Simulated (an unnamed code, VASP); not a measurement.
# EuTiO3: VASP beside the unnamed code, part 2 of 3

One calculation is typed for both programs; each brings its own data sets and cutoff. How far apart do they land? The cell is taken from a series of VASP runs on this material, whose earlier steps may have relaxed, scaled or displaced it; both programs get it as it stands.

VASP 6.6.1 and the unnamed code.

So far: Set-up; the unnamed code: relaxation of cell and atoms, PBE, DFT+U.

**3. VASP: relaxation of cell and atoms, PBE, DFT+U**

Level of this step: PBE, DFT+U (Eu f 6 eV, Ti d 4 eV), spin-polarised from a ferromagnetic start; plane waves and PAW (Eu, Ti_sv, O) (VASP).

The same cell, functional, mesh and smearing now go to VASP, with its own data sets and cutoff.

Lines of VASP's logs that name or quote its potential files are left out.

INCAR

```
SYSTEM = EuTiO3
PREC = Accurate
ENCUT = 520
EDIFF = 1E-07
NELM = 150
ISMEAR = 0
SIGMA = 0.03
LREAL = .FALSE.
ALGO = Normal
GGA = PE
NBANDS = 37
ISPIN = 2
MAGMOM = 7 1 0 0 0
LDAU = .TRUE.
LDAUTYPE = 2
LDAUL = 3 2 -1
LDAUU = 6 4 0
LDAUJ = 0 0 0
LDAUPRINT = 1
LASPH = .TRUE.
LMAXMIX = 6
AMIX = 0.2
BMIX = 1E-04
AMIX_MAG = 0.8
BMIX_MAG = 1E-04
LORBIT = 11
LWAVE = .FALSE.
LCHARG = .FALSE.
KPAR = 8
IBRION = 2
NSW = 50
ISIF = 3
EDIFFG = -0.002
```

POSCAR

```
EuTiO3
1.0
    3.9660928208      0.0000000000      0.0000000000
    0.0000000000      3.9660928208      0.0000000000
    0.0000000000      0.0000000000      3.9660928208
Eu Ti O
1 1 3
Direct
    0.0000000000      0.0000000000      0.0000000000
    0.5000000000      0.5000000000      0.5000000000
    0.5000000000      0.0000000000      0.5000000000
    0.0000000000      0.5000000000      0.5000000000
    0.5000000000      0.5000000000      0.0000000000
```

KPOINTS

```
Automatic mesh
0
Gamma
6 6 6
0 0 0
```

Potentials, in the order of the species: Eu, Ti_sv and O (PBE family, release 64).

The run is started by

```sh
mpirun -np 8 vasp_std
```

Numbers of over 12 decimals in the logs are rounded to 6 here.

Output:

```text
[banner, memory and clock lines left out]
running    8 mpi-ranks, on    1 nodes
 distrk:  each k-point on    1 cores,    8 groups
 distr:  one band on    1 cores,    1 groups

 POSCAR found type information on POSCAR EuTiO
 POSCAR found :  3 types and       5 ions
|                                                                             |
|           W    W    AA    RRRRR   N    N  II  N    N   GGGG   !!!           |
|           W    W   A  A   R    R  NN   N  II  NN   N  G    G  !!!           |
|           W    W  A    A  R    R  N N  N  II  N N  N  G       !!!           |
|           W WW W  AAAAAA  RRRRR   N  N N  II  N  N N  G  GGG   !            |
|           WW  WW  A    A  R   R   N   NN  II  N   NN  G    G                |
|           W    W  A    A  R    R  N    N  II  N    N   GGGG   !!!           |
|                                                                             |
|     For optimal performance we recommend to set                             |
|       NCORE = 2 up to number-of-cores-per-socket                            |
|     NCORE specifies how many cores store one orbital (NPAR=cpu/NCORE).      |
|     This setting can greatly improve the performance of VASP for DFT.       |
|     The default, NCORE=1 might be grossly inefficient on modern             |
|     multi-core architectures or massively parallel machines. Do your        |
|     Unfortunately you need to use the default for GW and RPA                |
|     calculations (for HF NCORE is supported but not extensively tested      |
|     yet).                                                                   |
|                                                                             |

 LDA part: xc-table for (Slater+PW92), standard interpolation
 POSCAR, INCAR and KPOINTS ok, starting setup
 FFT: planning ... GRIDC
 FFT: planning ... GRID_SOFT
 FFT: planning ... GRID
 WAVECAR not read
 entering main loop
       N       E                     dE             d eps       ncg     rms          rms(c)
DAV:   1     0.483298841669E+03    0.48330E+03   -0.20423E+04  4432   0.513E+03
DAV:   2     0.272665402560E+02   -0.45603E+03   -0.39016E+03  4310   0.773E+02
DAV:   3    -0.436625768269E+02   -0.70929E+02   -0.69485E+02  4757   0.198E+02
DAV:   4    -0.499595289686E+02   -0.62970E+01   -0.62638E+01  5687   0.445E+01
DAV:   5    -0.506497587095E+02   -0.69023E+00   -0.68926E+00  4909   0.128E+01    0.379E+01
DAV:   6    -0.477080081291E+02    0.29418E+01   -0.12729E+01  4649   0.365E+01    0.173E+01
DAV:   7    -0.463557589070E+02    0.13522E+01   -0.11560E+01  5126   0.273E+01    0.138E+01
DAV:   8    -0.463684333277E+02   -0.12674E-01   -0.16729E+00  4861   0.144E+01    0.123E+01
DAV:   9    -0.463678592126E+02    0.57412E-03   -0.19283E-01  5295   0.564E+00    0.101E+01
DAV:  10    -0.463937579548E+02   -0.25899E-01   -0.45858E-02  5135   0.254E+00    0.607E+00
DAV:  11    -0.463852430772E+02    0.85149E-02   -0.11284E-01  5055   0.317E+00    0.303E+00
DAV:  12    -0.463943067214E+02   -0.90636E-02   -0.18682E-02  4551   0.166E+00    0.275E+00
DAV:  13    -0.463923000925E+02    0.20066E-02   -0.34264E-03  5395   0.770E-01    0.210E+00
DAV:  14    -0.463913142047E+02    0.98589E-03   -0.11406E-03  5044   0.256E-01    0.143E+00
DAV:  15    -0.463904033359E+02    0.91087E-03   -0.37624E-03  4327   0.584E-01    0.209E-01
DAV:  16    -0.463903611312E+02    0.42205E-04   -0.65490E-04  4398   0.302E-01    0.146E-01
DAV:  17    -0.463903501513E+02    0.10980E-04   -0.21563E-04  5078   0.214E-01    0.941E-02
DAV:  18    -0.463903556042E+02   -0.54529E-05   -0.34984E-05  5179   0.514E-02    0.164E-01
DAV:  19    -0.463903554815E+02    0.12273E-06   -0.61756E-06  5346   0.190E-02    0.138E-01
DAV:  20    -0.463903527479E+02    0.27336E-05   -0.91146E-06  4386   0.258E-02    0.350E-02
DAV:  21    -0.463903528078E+02   -0.59988E-07   -0.40146E-06  5244   0.221E-02    0.158E-02
DAV:  22    -0.463903529718E+02   -0.16396E-06   -0.99821E-07  4892   0.123E-02    0.768E-03
DAV:  23    -0.463903529639E+02    0.79544E-08   -0.11741E-07  2764   0.275E-03
   1 F= -.46390353E+02 E0= -.46390353E+02  d E =-.463904E+02  mag=     7.0000
 curvature:   0.00 expect dE= 0.000E+00 dE for cont linesearch  0.000E+00
 trial: gam= 0.00000 g(F)=  0.000E+00 g(S)=  0.251E-04 ort = 0.000E+00 (trialstep = 0.100E+01)
 search vector abs. value=  0.251E-04
 bond charge predicted
       N       E                     dE             d eps       ncg     rms          rms(c)
DAV:   1    -0.463907745135E+02   -0.42154E-03   -0.63014E-03  4182   0.841E-01    0.981E-01
DAV:   2    -0.463904780958E+02    0.29642E-03   -0.95962E-04  4738   0.480E-01    0.355E-01
DAV:   3    -0.463903765751E+02    0.10152E-03   -0.24952E-04  4411   0.212E-01    0.225E-01
DAV:   4    -0.463903607157E+02    0.15859E-04   -0.88230E-05  5359   0.671E-02    0.110E-01
DAV:   5    -0.463903593404E+02    0.13753E-05   -0.61868E-06  4525   0.126E-02    0.106E-01
DAV:   6    -0.463903559969E+02    0.33434E-05   -0.94675E-06  5460   0.142E-02    0.691E-02
DAV:   7    -0.463903552658E+02    0.73109E-06   -0.20433E-05  5150   0.269E-02    0.327E-02
DAV:   8    -0.463903556267E+02   -0.36082E-06   -0.31252E-06  5507   0.112E-02    0.522E-03
DAV:   9    -0.463903555483E+02    0.78329E-07   -0.28880E-07  3458   0.365E-03
   2 F= -.46390356E+02 E0= -.46390356E+02  d E =-.258448E-05  mag=     7.0000
 trial-energy change:   -0.000003  1 .order   -0.000000   -0.000025    0.000025
 step:   0.5746(harm=  0.5026)  dis= 0.00000  next Energy=   -46.390361 (dE=-0.769E-05)
 bond charge predicted
       N       E                     dE             d eps       ncg     rms          rms(c)
DAV:   1    -0.463904352368E+02   -0.79610E-04   -0.11355E-03  4142   0.358E-01    0.439E-01
DAV:   2    -0.463903814951E+02    0.53742E-04   -0.17369E-04  4820   0.206E-01    0.157E-01
DAV:   3    -0.463903632500E+02    0.18245E-04   -0.44408E-05  4356   0.890E-02    0.982E-02
DAV:   4    -0.463903603361E+02    0.29139E-05   -0.16394E-05  5301   0.292E-02    0.453E-02
DAV:   5    -0.463903601061E+02    0.22996E-06   -0.11286E-06  4348   0.536E-03    0.433E-02
DAV:   6    -0.463903596235E+02    0.48262E-06   -0.16695E-06  5291   0.591E-03    0.297E-02
DAV:   7    -0.463903598810E+02   -0.25749E-06   -0.32247E-06  5253   0.965E-03    0.120E-02
DAV:   8    -0.463903600986E+02   -0.21762E-06   -0.40086E-07  4252   0.392E-03    0.314E-03
DAV:   9    -0.463903601029E+02   -0.43592E-08   -0.54879E-08  2315   0.251E-03
   3 F= -.46390360E+02 E0= -.46390360E+02  d E =-.713909E-05  mag=     7.0000
 curvature:  -0.25 expect dE=-0.486E-08 dE for cont linesearch -0.486E-08
 trial: gam= 0.00000 g(F)=  0.162E-66 g(S)=  0.198E-07 ort =-0.705E-06 (trialstep = 0.915E+00)
 search vector abs. value=  0.199E-07
 reached required accuracy - stopping structural energy minimisation
```

Parts of OUTCAR (step 3):

```text
ion  position               nearest neighbor table
   1  0.000  0.000  0.000-
   2  0.500  0.500  0.500-   3 1.98   4 1.98   5 1.98   5 1.98   3 1.98   4 1.98
   3  0.500  0.000  0.500-   2 1.98   2 1.98
   4  0.000  0.500  0.500-   2 1.98   2 1.98
   5  0.500  0.500  0.000-   2 1.98   2 1.98

  LATTYP: Found a simple cubic cell.
 ALAT       =     3.9660928208

 Subroutine GETGRP returns: Found 48 space group operations
 (whereof 48 operations were pure point group operations)

The static configuration has the point symmetry O_h .

 Found     20 irreducible k-points:

   k-points           NKPTS =     20   k-points in BZ     NKDIM =     20   number of bands    NBANDS=     37

   dimension x,y,z NGX =    30 NGY =   30 NGZ =   30
   dimension x,y,z NGXF=    60 NGYF=   60 NGZF=   60

   ENCUT  =  520.0 eV  38.22 Ry    6.18 a.u.   7.37  7.37  7.37*2*pi/ulx,y,z

   NELECT =      47.0000    total number of electrons

 k-points in reciprocal lattice and weights: Automatic mesh
   0.00000000  0.00000000  0.00000000       0.005
   0.16666667  0.00000000  0.00000000       0.028
   0.33333333  0.00000000  0.00000000       0.028
   0.50000000  0.00000000  0.00000000       0.014
   0.16666667  0.16666667  0.00000000       0.056
   0.33333333  0.16666667  0.00000000       0.111
   0.50000000  0.16666667  0.00000000       0.056
   0.33333333  0.33333333  0.00000000       0.056
   0.50000000  0.33333333  0.00000000       0.056
[...]
0.50000000  0.50000000  0.33333333       0.028
   0.50000000  0.50000000  0.50000000       0.005

atom =   1  type =  1  l = 3

 onsite density matrix

spin component  1

  0.9810 -0.0000 -0.0023  0.0000 -0.0000  0.0000  0.0000
 -0.0000  0.9532  0.0000 -0.0000  0.0000  0.0000 -0.0000
 -0.0023  0.0000  0.9822  0.0000  0.0000 -0.0000  0.0000
  0.0000 -0.0000  0.0000  0.9792  0.0000  0.0000  0.0000
 -0.0000  0.0000  0.0000  0.0000  0.9822 -0.0000  0.0023
  0.0000  0.0000 -0.0000  0.0000 -0.0000  0.9840 -0.0000
  0.0000 -0.0000  0.0000  0.0000  0.0023 -0.0000  0.9810

spin component  2

  0.0019  0.0000 -0.0011 -0.0000  0.0000 -0.0000 -0.0000
  0.0000  0.0011 -0.0000 -0.0000  0.0000 -0.0000 -0.0000
 -0.0011 -0.0000  0.0024 -0.0000 -0.0000 -0.0000 -0.0000
 -0.0000 -0.0000 -0.0000  0.0010 -0.0000 -0.0000 -0.0000
  0.0000  0.0000 -0.0000 -0.0000  0.0024  0.0000  0.0011
 -0.0000 -0.0000 -0.0000 -0.0000  0.0000  0.0033  0.0000
 -0.0000 -0.0000 -0.0000 -0.0000  0.0011  0.0000  0.0019

 occupancies and eigenvectors

  o =  0.0010  v =  0.0000  0.0000  0.0000  0.0000  0.0000  0.0000  0.0000  0.7905 -0.0000  0.6123  0.0004 -0.0061  0.0000  0.0079      0.0000  0.0000  0.0000  0.0000  0.0000  0.0000  0.0000  0.0000  0.0000  0.0000  0.0000  0.0000  0.0000  0.0000
  o =  0.0010  v =  0.0000  0.0000  0.0000  0.0000  0.0000  0.0000  0.0000  0.0079 -0.0000  0.0061  0.0003  0.6123  0.0000 -0.7905      0.0000  0.0000  0.0000  0.0000  0.0000  0.0000  0.0000  0.0000  0.0000  0.0000  0.0000  0.0000  0.0000  0.0000
  o =  0.0010  v =  0.0000  0.0000  0.0000  0.0000  0.0000  0.0000  0.0000  0.0004 -0.0000  0.0003 -1.0000  0.0002 -0.0000 -0.0003      0.0000  0.0000  0.0000  0.0000  0.0000  0.0000  0.0000  0.0000  0.0000  0.0000  0.0000  0.0000  0.0000  0.0000
  o =  0.0011  v =  0.0000  0.0000  0.0000  0.0000  0.0000  0.0000  0.0000 -0.0000 -1.0000 -0.0000  0.0000 -0.0000 -0.0000  0.0000      0.0000  0.0000  0.0000  0.0000  0.0000  0.0000  0.0000  0.0000  0.0000  0.0000  0.0000  0.0000  0.0000  0.0000
  o =  0.0033  v =  0.0000  0.0000  0.0000  0.0000  0.0000  0.0000  0.0000 -0.0233 -0.0000  0.0300  0.0000  0.7900 -0.0014  0.6119      0.0000  0.0000  0.0000  0.0000  0.0000  0.0000  0.0000  0.0000  0.0000  0.0000  0.0000  0.0000  0.0000  0.0000
  o =  0.0033  v =  0.0000  0.0000  0.0000  0.0000  0.0000  0.0000  0.0000 -0.6119 -0.0000  0.7900 -0.0000 -0.0300  0.0002 -0.0233      0.0000  0.0000  0.0000  0.0000  0.0000  0.0000  0.0000  0.0000  0.0000  0.0000  0.0000  0.0000  0.0000  0.0000
  o =  0.0033  v =  0.0000  0.0000  0.0000  0.0000  0.0000  0.0000  0.0000  0.0001 -0.0000 -0.0001 -0.0000  0.0011  1.0000  0.0009      0.0000  0.0000  0.0000  0.0000  0.0000  0.0000  0.0000  0.0000  0.0000  0.0000  0.0000  0.0000  0.0000  0.0000
  o =  0.9532  v =  0.0000  1.0000 -0.0000 -0.0000 -0.0000  0.0000 -0.0000  0.0000  0.0000  0.0000  0.0000  0.0000  0.0000  0.0000      0.0000  0.0000  0.0000  0.0000  0.0000  0.0000  0.0000  0.0000  0.0000  0.0000  0.0000  0.0000  0.0000  0.0000
[...]
o =  0.0987  v =  0.0000  0.0000  0.0000  0.0000  0.0000  0.0000 -0.5366  0.0000  0.8439  0.0000      0.0000  0.0000  0.0000  0.0000  0.0000  0.0000  0.0000  0.0000  0.0000  0.0000
  o =  0.0987  v =  0.0000  0.0000  0.0000  0.0000  0.0000  1.0000  0.0000  0.0000  0.0000  0.0000      0.0000  0.0000  0.0000  0.0000  0.0000  0.0000  0.0000  0.0000  0.0000  0.0000
  o =  0.1096  v =  0.0000 -0.9910  0.0000 -0.1338 -0.0000  0.0000  0.0000  0.0000  0.0000  0.0000      0.0000  0.0000  0.0000  0.0000  0.0000  0.0000  0.0000  0.0000  0.0000  0.0000
  o =  0.1096  v =  0.0000 -0.1338  0.0000  0.9910 -0.0000  0.0000  0.0000  0.0000  0.0000  0.0000      0.0000  0.0000  0.0000  0.0000  0.0000  0.0000  0.0000  0.0000  0.0000  0.0000
  o =  0.1096  v =  1.0000  0.0000  0.0000  0.0000  0.0000  0.0000  0.0000  0.0000  0.0000  0.0000      0.0000  0.0000  0.0000  0.0000  0.0000  0.0000  0.0000  0.0000  0.0000  0.0000
  o =  0.2413  v =  0.0000  0.0000  0.0000  0.0000  0.0000  0.0000 -0.0000  0.0139  0.0000 -0.9999      0.0000  0.0000  0.0000  0.0000  0.0000  0.0000  0.0000  0.0000  0.0000  0.0000
  o =  0.2413  v =  0.0000  0.0000  0.0000  0.0000  0.0000  0.0000 -0.0000 -0.9999  0.0000 -0.0139      0.0000  0.0000  0.0000  0.0000  0.0000  0.0000  0.0000  0.0000  0.0000  0.0000
  o =  0.2429  v =  0.0000  0.0000  0.0118 -0.0000 -0.9999  0.0000  0.0000  0.0000  0.0000  0.0000      0.0000  0.0000  0.0000  0.0000  0.0000  0.0000  0.0000  0.0000  0.0000  0.0000
  o =  0.2429  v =  0.0000 -0.0000 -0.9999 -0.0000 -0.0118  0.0000  0.0000  0.0000  0.0000  0.0000      0.0000  0.0000  0.0000  0.0000  0.0000  0.0000  0.0000  0.0000  0.0000  0.0000

 average (electrostatic) potential at core
       1 -34.7330       2 -78.1677       3 -69.9001       4 -69.9001       5 -69.9001

 E-fermi :   5.5230

 spin component 1
 k-point     1 :       0.0000    0.0000    0.0000
  band No.  band energies     occupation
    ...
     23       5.2027      1.00000
     24       5.2542      1.00000
     25       5.3220      1.00000
     26       5.3220      1.00000
     27       5.3220      1.00000
     28       5.9263      0.00000
     29       5.9263      0.00000
     30       5.9263      0.00000
     31       7.7666      0.00000
     32       7.7666      0.00000
    ...

 k-point     2 :       0.1667    0.0000    0.0000
  band No.  band energies     occupation
    ...
     23       5.1848      1.00000
     24       5.2018      1.00000
     25       5.2249      1.00000
     26       5.2440      1.00000
     27       5.2440      1.00000
     28       6.0339      0.00000
     29       6.4660      0.00000
     30       6.4660      0.00000
     31       7.7745      0.00000
     32       8.4216      0.00000
    ...

 k-point     3 :       0.3333    0.0000    0.0000
  band No.  band energies     occupation
    ...
     23       5.1243      1.00000
     24       5.1245      1.00000
     25       5.1245      1.00000
     26       5.2166      1.00000
     27       5.2166      1.00000
     28       6.2287      0.00000
     29       7.3321      0.00000
     30       7.3321      0.00000
     31       7.7818      0.00000
     32       9.3494      0.00000
    ...

 k-point     4 :       0.5000    0.0000    0.0000
  band No.  band energies     occupation
    ...
     23       5.0934      1.00000
     24       5.0981      1.00000
     25       5.0981      1.00000
     26       5.2125      1.00000
     27       5.2125      1.00000
     28       6.3224      0.00000
     29       7.7305      0.00000
     30       7.7305      0.00000
     31       7.7846      0.00000
     32       9.7522      0.00000
    ...

 k-point     5 :       0.1667    0.1667    0.0000
  band No.  band energies     occupation
    ...
     23       5.1511      1.00000
     24       5.1826      1.00000
     25       5.1838      1.00000
     26       5.2129      1.00000
     27       5.2784      1.00000
     28       6.4638      0.00000
     29       6.5663      0.00000
     30       6.7032      0.00000
     31       8.0934      0.00000
     32       8.8390      0.00000
    ...

 k-point     6 :       0.3333    0.1667    0.0000
  band No.  band energies     occupation
    ...
     23       5.1194      1.00000
     24       5.1221      1.00000
     25       5.1801      1.00000
     26       5.2000      1.00000
     27       5.2204      1.00000
     28       6.6202      0.00000
     29       7.3443      0.00000
     30       7.3618      0.00000
     31       8.1966      0.00000
     32       9.7381      0.00000
    ...

  Total       -0.0008265     -0.0008265     -0.0008265     -0.0000000     -0.0000000      0.0000000
  in kB       -0.0212154     -0.0212154     -0.0212154     -0.0000000     -0.0000000      0.0000000
  external PRESSURE =      -0.0212154 kB  Pullay stress =       0.0000000 kB

  energy-cutoff  :      520.00
  volume of cell :       62.42
      direct lattice vectors                 reciprocal lattice vectors
     3.966740780  0.000000000 -0.000000000     0.252096130  0.000000000 -0.000000000
     0.000000000  3.966740780  0.000000000    -0.000000000  0.252096130 -0.000000000
     0.000000000  0.000000000  3.966740780     0.000000000 -0.000000000  0.252096130

 POSITION                                       TOTAL-FORCE (eV/Angst)
 -----------------------------------------------------------------------------------
      0.00000      0.00000      0.00000         0.000000      0.000000      0.000000
      1.98337      1.98337      1.98337        -0.000000     -0.000000      0.000000
      1.98337      0.00000      1.98337        -0.000000     -0.000000      0.000000
      0.00000      1.98337      1.98337        -0.000000     -0.000000      0.000000
      1.98337      1.98337     -0.00000         0.000000      0.000000      0.000000
 -----------------------------------------------------------------------------------
    total drift:                                0.000000      0.000000     -0.000000

  FREE ENERGIE OF THE ION-ELECTRON SYSTEM (eV)
  ---------------------------------------------------
  free  energy   TOTEN  =       -46.3903601029 eV

  energy  without entropy=      -46.3903601029  energy(sigma->0) =      -46.39036010

 reached required accuracy - stopping structural energy minimisation

 total charge
# of ion       s       p       d       f       tot
--------------------------------------------------
    1        2.017   5.794   0.209   6.849  14.869
    2        2.226   6.301   1.567   0.000  10.093
    3        1.562   3.484   0.000   0.000   5.046
    4        1.562   3.484   0.000   0.000   5.046
    5        1.562   3.484   0.000   0.000   5.046
--------------------------------------------------
tot          8.928  22.547   1.775   6.849  40.099

 magnetization (x)
# of ion       s       p       d       f       tot
--------------------------------------------------
    1       -0.018  -0.123   0.031   6.822   6.712
    2        0.000   0.001   0.036   0.000   0.037
    3       -0.000  -0.018   0.000   0.000  -0.019
    4       -0.000  -0.018   0.000   0.000  -0.019
    5       -0.000  -0.018   0.000   0.000  -0.019
--------------------------------------------------
tot         -0.019  -0.177   0.067   6.822   6.693

[... 6 further parts left out ...]
```

CONTCAR:

```
EuTiO3
   1.00000000000000
     3.9667407801784700    0.0000000000000000   -0.0000000000000000
     0.0000000000000000    3.9667407801784700    0.0000000000000000
     0.0000000000000000    0.0000000000000000    3.9667407801784700
  Eu              Ti              O
     1     1     3
Direct
     0.0000000000000000    0.0000000000000000    0.0000000000000000
     0.5000000000000000    0.5000000000000000    0.5000000000000000
     0.5000000000000000    0.0000000000000000    0.5000000000000000
     0.0000000000000000    0.5000000000000000    0.5000000000000000
     0.5000000000000000    0.5000000000000000    0.0000000000000000
```

**4. Side by side**

Known differences besides the potentials themselves: U acts on the PAW sphere in VASP and on atomic orbitals in the unnamed code, so only states and trends compare; both relaxations stop at a tolerance, which leaves soft axes loose, and VASP keeps its plane-wave basis; the cutoff is 420 eV in the unnamed code and 520 eV in VASP; the unnamed code adds a Pulay correction to the stress that steers its cell, VASP none; site moments are counted in spheres of each program's own size. Total energies have different zeros and are not compared.

Compared:

```
                                         quantity  unnamed  VASP  difference
                                      volume (Å³)   61.57  62.42     -1.36 %
edge a after relaxation, in the typed setting (Å)   3.949  3.967     -0.45 %
                                total moment (μB)    7.00   7.00        0.00
                               moment on Eu1 (μB)    6.84   6.71       +0.13
```

The walks stopped with 0.00 GPa left in the unnamed code and 0.00 GPa in VASP; each walk ends within a tolerance, so the volume difference is uncertain by about these residues over the bulk modulus, most in soft cells.

(Part 2 of 3 ends here.)

[Lines on the potential files, build, host, timing and source positions are cut from VASP's logs without a mark.]

[Logs are printed without paths, hosts, clocks, repeated set-up lines and the standing remarks that a program may print on its own settings, such as how far it seeks lower states.]

[Hosts, paths, dates, database ids (printed as entryN), source tags and the programs' standing remarks are cut or masked in the printed files.]
